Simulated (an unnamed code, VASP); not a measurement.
# Cross-check of TiSb2 between VASP and the unnamed code

Wanted: the spread between two codes on one cell, functional and k mesh.

Calculated with the unnamed code; plane waves, with VASP 6.6.1 beside it; zone-centre phonons at PBEsol and zone-centre phonons at PBE.

### 1. The structure

It takes space group I4/mcm (No. 140, tetragonal). The conventional cell has a = 6.637 Å, b = 6.637 Å, c = 5.714 Å, α = 90.00°, β = 90.00°, γ = 90.00°. Sb has 1 Sb at 2.87 Å and 4 Ti at 2.89 Å nearest. Nearest to Ti lie 2 Ti at 2.86 Å and 8 Sb at 2.89 Å. Farther neighbours are not listed.

### 2. The unnamed code: zone-centre phonons, PBEsol

The unnamed code runs on its default PAW (the set named soft_2) files.

Second derivatives magnify differences that forces hide, and they need a tight electronic threshold.

The input, input.yaml:

```yaml
crystal:
  lattice:
    - [-3.3184135678, 3.3184135678, 2.8571312727]
    - [3.3184135678, -3.3184135678, 2.8571312727]
    - [3.3184135678, 3.3184135678, -2.8571312727]
  atoms:
    - { symbol: Sb, position: [0.846930512, 0.653069488, 0.5] }
    - { symbol: Sb, position: [0.346930512, 0.846930512, 0.193861024] }
    - { symbol: Sb, position: [0.153069488, 0.346930512, 0.5] }
    - { symbol: Sb, position: [0.653069488, 0.153069488, 0.806138976] }
    - { symbol: Ti, position: [0.75, 0.75, 0.0] }
    - { symbol: Ti, position: [0.25, 0.25, 0.0] }
hamiltonian:
  xc: pbesol
  pseudopotentials: { kind: paw }
kpoints:
  mp_grid: { grid: [8, 8, 8] }
scf:
  occupations: { method: methfessel_paxton, width: 0.15 }
phonons:
  method: dfpt
  qpoints: [[0, 0, 0]]
```

Launch:

```console
> dft run input.yaml --threads 4 --pin off --max-ram 9216MiB --backend cpu --events-out ev --progress --plain --runs-dir out
```

Numbers of over 12 decimals in the logs are rounded to 6 here.

The program printed:

```text
Engine: dft, aarch64-unknown-linux-gnu
Pseudopotentials: kind: paw
Pseudopotential: Sb, paw, valence charge 15, recommended cutoff 420 eV (normal), Sb.paw
Pseudopotential: Ti, paw, valence charge 12, recommended cutoff 420 eV (normal), Ti.paw
Functional definition: PBEsol
  exchange = pbesol_x
  correlation = pbesol_c
Crystal: 6 atoms, lattice volume = 125.849 Å³
Basis set: ecut = 420 eV, 2497 PW (Γ), exchange–correlation on 80×80×80 points (8 copies of the dense FFT grid, shifted against one another)
Bands: 51, of which v1, the nominal top of the filled ones, is band 42 counted from 1 (41 counted from 0)
Symmetry: 16 space group operations
k-points: 260 of 512 (irreducible under 1 space group operation, time reversal used)
Non-local potential: Sb, projectors of the file, l = 0: 2, l = 1: 2, l = 2: 2, l = 3: 2
Non-local potential: Ti, projectors of the file, l = 0: 3, l = 1: 2, l = 2: 3, l = 3: 1
PAW form: soft (Blöchl's): semilocal exchange-correlation on the pseudo side does not see the compensation charge
PAW frozen core: Sb, regenerated for the run's functional, and the local potential with it (the file was generated under x = pbe(κ = 0.804, μ = 0.219515), c = pbe(β = 0.066725))
PAW frozen core: Ti, regenerated for the run's functional, and the local potential with it (the file was generated under x = pbe(κ = 0.804, μ = 0.219515), c = pbe(β = 0.066725))
PAW one-centre angular grid: Sb, 590 points (default); XC on 64 Gauss nodes
PAW one-centre angular grid: Ti, 590 points (default); XC on 64 Gauss nodes
Initial density: superposition of atomic densities (neutral atoms: chi_scale 0, normalization atom), corrected by the library's trained network
Initial wavefunctions: pseudopotential atomic-orbital guess
Functional: x = pbesol(κ = 0.804, μ = 0.123457), c = pbesol(β = 0.046)
SCF iter   1: F=—  HF=-30582.959787 eV  |F-HF|=—  |Δ(HF+E_count)|=         —  Δρ=5.15e-3  dr2=1.47e-2  ethr=1.77e-3  ⟨swp⟩=7.6  Hψ=58873  notcnv=0
preconditioner: auto → Kerker (q_TF=auto, 2.551 Å⁻¹)  [metal: Δε(μ)=0.016 eV  Ē_g=6.475 eV  σ=0.150 eV  W_gap=0.09  n_scr=34 (ndim 8)  ℏωp=17.5 eV  f_vac=0.000  D(μ)=1.67/eV (n_scr^D=12)]
SCF iter   2: F=—  HF=-30582.956882 eV  |F-HF|=—  |Δ(HF+E_count)|=   2.91e-3  S|Δr|=    0.00e0  Δρ=2.69e-3  dr2=4.31e-3  ethr=1.75e-5  ⟨swp⟩=3.0  Hψ=26020  notcnv=0  defer=3
SCF iter   3: F=—  HF=-30582.956564 eV  |F-HF|=—  |Δ(HF+E_count)|=   3.17e-4  S|Δr|=    0.00e0  Δρ=4.93e-4  dr2=2.69e-4  ethr=5.13e-6  ⟨swp⟩=2.0  Hψ=22846  notcnv=0  defer=3
SCF iter   4: F=—  HF=-30582.956538 eV  |F-HF|=—  |Δ(HF+E_count)|=   2.66e-5  S|Δr|=    0.00e0  Δρ=8.27e-5  dr2=1.00e-5  ethr=3.21e-7  ⟨swp⟩=2.0  Hψ=15518  notcnv=0  defer=3
SCF iter   5: F=—  HF=-30582.956538 eV  |F-HF|=—  |Δ(HF+E_count)|=   6.96e-7  S|Δr|=    0.00e0  Δρ=2.69e-5  dr2=1.10e-6  ethr=1.19e-8  ⟨swp⟩=2.0  Hψ=23642  notcnv=0  defer=3
SCF iter   6: F=—  HF=-30582.956538 eV  |F-HF|=—  |Δ(HF+E_count)|=   9.26e-7  S|Δr|=    0.00e0  Δρ=7.31e-6  dr2=1.49e-7  ethr=1.31e-9  ⟨swp⟩=2.0  Hψ=15949  notcnv=0  defer=3
SCF iter   7: F=—  HF=-30582.956537 eV  |F-HF|=—  |Δ(HF+E_count)|=   2.45e-8  S|Δr|=    0.00e0  Δρ=1.62e-6  dr2=3.29e-9  ethr=1.78e-10  ⟨swp⟩=2.0  Hψ=15967  notcnv=0  defer=3
SCF iter   8: F=—  HF=-30582.956537 eV  |F-HF|=—  |Δ(HF+E_count)|=   1.10e-9  S|Δr|=    0.00e0  Δρ=4.90e-7  dr2=2.58e-10  ethr=3.92e-12  ⟨swp⟩=2.0  Hψ=21692  notcnv=0  defer=3
SCF iter   9: F=—  HF=-30582.956537 eV  |F-HF|=—  |Δ(HF+E_count)|=  8.73e-11  S|Δr|=    0.00e0  Δρ=1.05e-7  dr2=1.49e-11  ethr=1.00e-12  ⟨swp⟩=2.5  Hψ=22352  notcnv=0  defer=3
SCF iter  10: F=-30582.956537 eV  HF=-30582.956537 eV  |F-HF|=3.64e-12  |Δ(HF+E_count)|=    0.00e0  S|Δr|=    0.00e0  Δρ=2.95e-8  dr2=1.42e-12  ethr=1.00e-12  ⟨swp⟩=9.8  Hψ=62247  notcnv=0
SCF 1 converged in 10 iterations: F = -30582.956537 eV  dr2 = 1.42e-12
  greatest PAW one-centre occupation: 0.999 electrons in one spin orbital (limit 2), on the Ti atom at site 5 (counted from 0), in its partial waves of l = 0
DFPT response loops at Γ: preconditioner auto → Kerker (q_TF=auto, 2.551 Å⁻¹) (partly filled bands, converged f_vac=0.000); β = 1.00, the filter's whole step (`scf.mixing.beta` (0.50) is not read by the response loops under this deck's `scf.mixing.preconditioner`; to damp them name `kerker` or `kerker_dos`, under which they read `scf.mixing.beta`, and type it under 1.00, their step now; both keys bind the ground state too); Broyden in place of MSR1
SCF converged after 10 iterations
Stability not checked: this state was not tested for a lower state beside it, because cold or Methfessel-Paxton smearing, or corrected tetrahedra, fill the levels in a way that the test cannot read (fill_not_monotonic; see scf.lower_state_search)
Free energy (F): -30582.956537 eV
Harris-Foulkes:  -30582.956537 eV  (|F-HF|=3.64e-12)
Internal energy: -30582.959019 eV  (E = F + TS)
E sigma→0 (E₀):  -30582.957158 eV
Entropy (-TS):   0.002481 eV (0.414 meV/atom)
Fermi energy:    13.996248 eV
--- Per-component energies (eV) ---
  E_band       = -740.351952
  E_kinetic    = 1385.101840
  E_local      = -6929.781133  (includes V_loc(G=0)·N_el)
  E_nonlocal   = 1481.493066
  E_hartree    = 3144.059655
  E_xc         = -748.882270
  E_vxc        = -637.100972  (∫ρ·V_xc dr)
  E_paw        = -20050.031236  (= ΣΔE_a)
  E_vpaw       = -2328.184366  (= ΣTr[D̂ρ^β])
  E_aug_tail   = 0.000226  (compensation charges beyond the density's cutoff)
  E_ewald      = -8866.525364
  E_core_change = 1.606197  (= ΣΔE_core)
  E_smearing   = 0.002481  (= −TS)
  E_closure    = 0.000000  (closes the sum)
  Σ components = -30582.956537   (vs F -30582.956537, Δ=0.00e0)
--- Band table (eV; the first three rows and the last of 260) ---
  k-point 0: bands = [... 38 lower, 10.8739, 11.5029, 12.2557, 13.0511, 14.3411, 14.7861, 15.4286, 15.4286, ... 5 higher]
  k-point 1: bands = [... 38 lower, 11.4197, 11.4670, 12.1464, 12.9500, 14.5813, 14.9357, 15.2785, 15.5673, ... 5 higher]
  k-point 2: bands = [... 38 lower, 11.8816, 12.0934, 12.2144, 12.7383, 14.6666, 15.0083, 15.5167, 15.7521, ... 5 higher]
  k-point 259: bands = [... 38 lower, 13.3206, 13.3960, 13.4410, 14.5633, 14.5633, 14.6301, 14.7529, 15.9698, ... 5 higher]
--- Phonons (Γ-DFPT): 4 representative perturbations + reference, on 260 of 512 k-points (Σ response iterations 12) ---
  k mesh reduced under 1 symmetry operation, with k and −k counted as one. Each operation leaves every solved perturbation unchanged. A smaller set is not used because it would not reduce the number of displacements times k-points to solve
  ASR residual: 3.351e-5 → 0.000e0 eV/Å²; symmetrization residual: 3.636e-5 eV/Å²
  ASR residual per site (eV/Å²): 2.95e-5 2.95e-5 2.95e-5 2.95e-5 3.35e-5 3.35e-5
  Γ frequencies (cm⁻¹): 0.00 0.00 0.00 88.27 88.27 104.19 110.24 110.24 131.05 140.53 171.86 176.13 180.74 239.76 239.76 264.69 264.69 287.80
  non-analytic LO–TO correction: not included (Born effective charges unavailable; polar crystals: no LO–TO splitting at Γ)
--- Phonons (arbitrary-q DFPT): 1 explicit q-point ---
  q = [0, 0, 0] (of the zone-centre solve; hermiticity 6.70e-6, symmetrization 5.03e-7): -0.00 -0.00 -0.00 88.27 88.27 104.19 110.24 110.24 131.05 140.53 171.86 176.13 180.74 239.76 239.76 264.69 264.69 287.80
  sum rule: each row above includes the acoustic sum rule's correction from the zone centre's row sums; it moved no ω² by more than (0.44 cm⁻¹)²
```

Run time: 4.5 min. Hardware: 4 threads of Arm Neoverse V1, shared host; peak memory 5.3 GiB.

In the SCF lines HF is the Harris–Foulkes energy and dr2 the Hartree energy of the density residual, in eV; the loop may stop once dr2 is under the threshold and the program's other checks hold. Hψ counts applications of the Hamiltonian.

### 3. VASP: zone-centre phonons, PBEsol

The same cell, functional, mesh and smearing now go to VASP, with its own data sets and cutoff.

Lines of VASP's logs that name or quote its potential files are left out.

The input, INCAR:

```
SYSTEM = TiSb2
PREC = Accurate
ENCUT = 450
EDIFF = 1E-08
NELM = 100
ISMEAR = 1
SIGMA = 0.15
LREAL = .FALSE.
ALGO = Normal
GGA = PS
NBANDS = 28
LORBIT = 11
LWAVE = .FALSE.
LCHARG = .FALSE.
KPAR = 4
IBRION = 8
ISIF = 2
```

The input, POSCAR:

```
TiSb2
1.0
   -3.3184135678      3.3184135678      2.8571312727
    3.3184135678     -3.3184135678      2.8571312727
    3.3184135678      3.3184135678     -2.8571312727
Sb Ti
4 2
Direct
    0.8469305120      0.6530694880      0.5000000000
    0.3469305120      0.8469305120      0.1938610240
    0.1530694880      0.3469305120      0.5000000000
    0.6530694880      0.1530694880      0.8061389760
    0.7500000000      0.7500000000      0.0000000000
    0.2500000000      0.2500000000      0.0000000000
```

The input, KPOINTS:

```
Automatic mesh
0
Gamma
8 8 8
0 0 0
```

Potentials, in the order of the species: Sb and Ti_sv (PBE family, release 64).

Launch:

```console
> mpirun -np 4 vasp_std
```

The program printed:

```text
[banner, memory and clock lines left out]
running    4 mpi-ranks, on    1 nodes
 distrk:  each k-point on    1 cores,    4 groups
 distr:  one band on    1 cores,    1 groups

 POSCAR found type information on POSCAR SbTi
 POSCAR found :  2 types and       6 ions
|                                                                             |
|               ----> ADVICE to this user running VASP <----                  |
|                                                                             |
|     You enforced a specific xc type in the INCAR file but a different       |
|     [... a line on the potential file left out ...]
|     I HOPE YOU KNOW WHAT YOU ARE DOING!                                     |
|                                                                             |

 LDA part: xc-table for (Slater+PW92), standard interpolation
 POSCAR, INCAR and KPOINTS ok, starting setup
 FFT: planning ... GRIDC
 FFT: planning ... GRID_SOFT
 FFT: planning ... GRID
 WAVECAR not read
 entering main loop
       N       E                     dE             d eps       ncg     rms          rms(c)
DAV:   1     0.405823232749E+03    0.40582E+03   -0.18094E+04  3328   0.137E+03
DAV:   2     0.118393808243E+02   -0.39398E+03   -0.38498E+03  3488   0.402E+02
DAV:   3    -0.355120654382E+02   -0.47351E+02   -0.46501E+02  5476   0.123E+02
DAV:   4    -0.400230757093E+02   -0.45110E+01   -0.44889E+01  5136   0.327E+01
DAV:   5    -0.402921856533E+02   -0.26911E+00   -0.26901E+00  4840   0.657E+00    0.147E+01
DAV:   6    -0.391178801536E+02    0.11743E+01   -0.35810E+01  4784   0.366E+01    0.816E+00
DAV:   7    -0.378706478272E+02    0.12472E+01   -0.12922E+01  4608   0.212E+01    0.495E+00
DAV:   8    -0.377312389491E+02    0.13941E+00   -0.11140E+00  4204   0.759E+00    0.753E-01
DAV:   9    -0.377303994094E+02    0.83954E-03   -0.59082E-02  5020   0.187E+00    0.491E-01
DAV:  10    -0.377302881525E+02    0.11126E-03   -0.95793E-03  5220   0.826E-01    0.987E-02
DAV:  11    -0.377301542317E+02    0.13392E-03   -0.16850E-03  4588   0.309E-01    0.548E-02
DAV:  12    -0.377301416534E+02    0.12578E-04   -0.15679E-04  4736   0.744E-02    0.566E-03
DAV:  13    -0.377301409035E+02    0.74991E-06   -0.51042E-06  4720   0.163E-02    0.310E-03
DAV:  14    -0.377301410388E+02   -0.13524E-06   -0.29745E-07  4932   0.342E-03    0.149E-03
DAV:  15    -0.377301409681E+02    0.70692E-07   -0.66095E-08  3864   0.122E-03    0.423E-04
DAV:  16    -0.377301409723E+02   -0.42119E-08   -0.11341E-08  2544   0.713E-04
   1 F= -.37730141E+02 E0= -.37730967E+02  d E =0.247857E-02
 Linear response reoptimize wavefunctions to high precision
DAV:   1    -0.377301409887E+02   -0.16429E-07   -0.42608E-09  2964   0.408E-04
DAV:   2    -0.377301409888E+02   -0.12460E-09   -0.69790E-10  2320   0.183E-04
DAV:   3    -0.377301409889E+02   -0.28194E-10   -0.29165E-10  2256   0.111E-04
 Linear response DOF=           4
 Linear response progress:
  Degree of freedom:   1/  4
       N       E                     dE             d eps       ncg     rms          rms(c)
RMM:   1    -0.327567423692E-01   -0.32757E-01   -0.74312E-03 16692   0.124E+00
RMM:   2    -0.286712284260E-01    0.40855E-02   -0.69443E-03 18573   0.324E-01    0.630E-02
RMM:   3    -0.287328970099E-01   -0.61669E-04   -0.12925E-03 20455   0.134E-01    0.385E-02
RMM:   4    -0.287609568677E-01   -0.28060E-04   -0.27080E-04 19625   0.731E-02    0.202E-02
RMM:   5    -0.287912381930E-01   -0.30281E-04   -0.93732E-05 20510   0.424E-02    0.547E-03
RMM:   6    -0.287931335823E-01   -0.18954E-05   -0.39143E-05 22056   0.211E-02    0.316E-03
RMM:   7    -0.287987421560E-01   -0.56086E-05   -0.11153E-05 22247   0.106E-02    0.107E-03
RMM:   8    -0.287991484532E-01   -0.40630E-06   -0.60051E-06 22772   0.581E-03    0.620E-04
RMM:   9    -0.288008188537E-01   -0.16704E-05   -0.27063E-06 21577   0.366E-03    0.252E-04
RMM:  10    -0.288014121197E-01   -0.59327E-06   -0.88135E-07 22522   0.228E-03    0.117E-04
RMM:  11    -0.288016311169E-01   -0.21900E-06   -0.38319E-07 22777   0.142E-03    0.654E-05
RMM:  12    -0.288017880176E-01   -0.15690E-06   -0.34066E-07 22738   0.939E-04    0.236E-05
RMM:  13    -0.288018637876E-01   -0.75770E-07   -0.16850E-07 22353   0.662E-04    0.229E-05
RMM:  14    -0.288018569987E-01    0.67889E-08   -0.11365E-07 22820   0.495E-04    0.115E-05
RMM:  15    -0.288018847456E-01   -0.27747E-07    0.46768E-08 22359   0.398E-04    0.107E-05
RMM:  16    -0.288019071458E-01   -0.22400E-07   -0.11799E-07 22548   0.336E-04    0.336E-06
RMM:  17    -0.288018919146E-01    0.15231E-07   -0.73714E-08 22371   0.295E-04    0.665E-06
RMM:  18    -0.288019032339E-01   -0.11319E-07   -0.11617E-07 22164   0.270E-04    0.404E-06
RMM:  19    -0.288019224020E-01   -0.19168E-07   -0.11578E-07 21681   0.255E-04    0.441E-06
RMM:  20    -0.288019129269E-01    0.94751E-08   -0.63600E-08 21966   0.243E-04    0.331E-06
 first order change of Fermi-energy  -0.16327E-01
 force on displaced ion       1 direction 1 :  -8.467   0.333   0.000
 Linear response progress:
  Degree of freedom:   2/  4
       N       E                     dE             d eps       ncg     rms          rms(c)
RMM:   1    -0.311424686583E-01   -0.31142E-01   -0.87426E-06 16576   0.116E+00
RMM:   2    -0.286723307858E-01    0.24701E-02   -0.60339E-03 17984   0.293E-01    0.434E-02
RMM:   3    -0.287954389892E-01   -0.12311E-03   -0.11327E-03 20963   0.110E-01    0.257E-02
RMM:   4    -0.288881227722E-01   -0.92684E-04   -0.21248E-04 20705   0.564E-02    0.454E-03
RMM:   5    -0.288845153097E-01    0.36075E-05   -0.69576E-05 21235   0.256E-02    0.303E-03
RMM:   6    -0.288905581379E-01   -0.60428E-05   -0.17996E-05 21897   0.136E-02    0.981E-04
RMM:   7    -0.288878855981E-01    0.26725E-05   -0.65139E-06 22325   0.743E-03    0.397E-04
RMM:   8    -0.288889297056E-01   -0.10441E-05   -0.23494E-06 21919   0.431E-03    0.236E-04
RMM:   9    -0.288893310010E-01   -0.40130E-06   -0.57349E-07 22213   0.259E-03    0.113E-04
RMM:  10    -0.288896675002E-01   -0.33650E-06    0.74776E-08 22065   0.163E-03    0.501E-05
RMM:  11    -0.288896671309E-01    0.36926E-09    0.67243E-08 22220   0.106E-03    0.304E-05
 first order change of Fermi-energy  -0.14943E-03
 force on displaced ion       1 direction 3 :   0.001  -0.001  -4.462
 Linear response progress:
  Degree of freedom:   3/  4
       N       E                     dE             d eps       ncg     rms          rms(c)
RMM:   1    -0.803007471577E+00   -0.80301E+00    0.48961E+00  8416   0.114E+02
RMM:   2    -0.738269450509E+00    0.64738E-01   -0.52656E-01 15833   0.502E+00    0.160E-01
RMM:   3    -0.737223501158E+00    0.10459E-02   -0.27495E-02 17956   0.114E+00    0.710E-02
RMM:   4    -0.737982661718E+00   -0.75916E-03   -0.12678E-02 21751   0.505E-01    0.258E-02
RMM:   5    -0.738982638106E+00   -0.99998E-03   -0.30022E-03 21936   0.213E-01    0.168E-02
RMM:   6    -0.739287255148E+00   -0.30462E-03   -0.74887E-04 22156   0.103E-01    0.129E-02
RMM:   7    -0.739420481030E+00   -0.13323E-03   -0.24504E-04 21948   0.600E-02    0.110E-02
RMM:   8    -0.739879970246E+00   -0.45949E-03   -0.89845E-05 20684   0.421E-02    0.365E-03
RMM:   9    -0.739786195313E+00    0.93775E-04   -0.44282E-05 21900   0.242E-02    0.101E-03
RMM:  10    -0.739755212323E+00    0.30983E-04   -0.23357E-05 22412   0.159E-02    0.597E-04
RMM:  11    -0.739745363857E+00    0.98485E-05   -0.14008E-05 21853   0.103E-02    0.317E-04
RMM:  12    -0.739749974377E+00   -0.46105E-05   -0.10244E-05 22094   0.752E-03    0.266E-04
RMM:  13    -0.739754622289E+00   -0.46479E-05   -0.74075E-06 21968   0.539E-03    0.214E-04
RMM:  14    -0.739755704923E+00   -0.10826E-05   -0.57229E-06 22069   0.419E-03    0.200E-04
[...]
RMM:  19    -0.739762776689E+00   -0.10532E-06   -0.21642E-06 22315   0.188E-03    0.273E-05
RMM:  20    -0.739762727206E+00    0.49482E-07   -0.18845E-06 22083   0.171E-03    0.415E-05
RMM:  21    -0.739762824445E+00   -0.97239E-07   -0.15784E-06 22378   0.157E-03    0.469E-05
RMM:  22    -0.739762747324E+00    0.77121E-07   -0.15222E-06 21988   0.147E-03    0.563E-05
RMM:  23    -0.739762778370E+00   -0.31046E-07   -0.12752E-06 22582   0.138E-03    0.602E-05
RMM:  24    -0.739762830861E+00   -0.52491E-07   -0.11987E-06 22558   0.130E-03    0.643E-05
RMM:  25    -0.739762860060E+00   -0.29199E-07   -0.10094E-06 22496   0.124E-03    0.679E-05
RMM:  26    -0.739762889704E+00   -0.29644E-07   -0.90604E-07 22476   0.118E-03    0.709E-05
 first order change of Fermi-energy  -0.44039E-03
 force on displaced ion       5 direction 1 :  -9.987   0.000   0.000
 Linear response progress:
  Degree of freedom:   4/  4
       N       E                     dE             d eps       ncg     rms          rms(c)
RMM:   1    -0.666762706944E+00   -0.66676E+00    0.21587E+01  4431   0.119E+02
RMM:   2    -0.607637249105E+00    0.59125E-01   -0.52920E-01  7810   0.474E+00    0.198E-01
RMM:   3    -0.606915626603E+00    0.72162E-03   -0.30457E-02  8619   0.115E+00    0.911E-02
RMM:   4    -0.608295160460E+00   -0.13795E-02   -0.15347E-02 10866   0.507E-01    0.345E-02
RMM:   5    -0.609063671826E+00   -0.76851E-03   -0.30470E-03 10803   0.198E-01    0.144E-02
RMM:   6    -0.609276723348E+00   -0.21305E-03   -0.10066E-03 11093   0.975E-02    0.131E-02
RMM:   7    -0.609447480030E+00   -0.17076E-03   -0.27915E-04 10842   0.551E-02    0.104E-02
RMM:   8    -0.609808116433E+00   -0.36064E-03   -0.10451E-04 10466   0.372E-02    0.276E-03
RMM:   9    -0.609821069468E+00   -0.12953E-04   -0.43108E-05 10927   0.218E-02    0.144E-03
RMM:  10    -0.609783585647E+00    0.37484E-04   -0.21602E-05 10918   0.127E-02    0.555E-04
RMM:  11    -0.609767227868E+00    0.16358E-04   -0.13046E-05 10918   0.848E-03    0.351E-04
RMM:  12    -0.609768489912E+00   -0.12620E-05   -0.89793E-06 10826   0.609E-03    0.214E-04
RMM:  13    -0.609772679351E+00   -0.41894E-05   -0.86023E-06 10949   0.451E-03    0.143E-04
RMM:  14    -0.609775351081E+00   -0.26717E-05   -0.73467E-06 10896   0.353E-03    0.805E-05
RMM:  15    -0.609776417414E+00   -0.10663E-05   -0.69258E-06 10810   0.294E-03    0.476E-05
RMM:  16    -0.609774587140E+00    0.18303E-05   -0.63778E-06 10860   0.253E-03    0.567E-05
RMM:  17    -0.609774476755E+00    0.11038E-06   -0.53140E-06 11190   0.222E-03    0.573E-05
RMM:  18    -0.609774518293E+00   -0.41538E-07   -0.49731E-06 11116   0.200E-03    0.814E-05
RMM:  19    -0.609775393033E+00   -0.87474E-06   -0.43197E-06 10955   0.185E-03    0.676E-05
RMM:  20    -0.609775492034E+00   -0.99001E-07   -0.41671E-06 11286   0.171E-03    0.752E-05
RMM:  21    -0.609775588716E+00   -0.96682E-07   -0.36812E-06 11254   0.161E-03    0.734E-05
 first order change of Fermi-energy   0.19558E-03
 force on displaced ion       5 direction 3 :   0.000   0.000  -9.232
 Linear response finished
```

(Continued in part 2 of 2.)

[Lines on the potential files, build, host, timing and source positions are cut from VASP's logs without a mark.]

[Logs are printed without paths, hosts, clocks, repeated set-up lines and the standing remarks that a program may print on its own settings, such as how far it seeks lower states.]

[Hosts, paths, dates, database ids (printed as entryN), source tags and the programs' standing remarks are cut or masked in the printed files.]
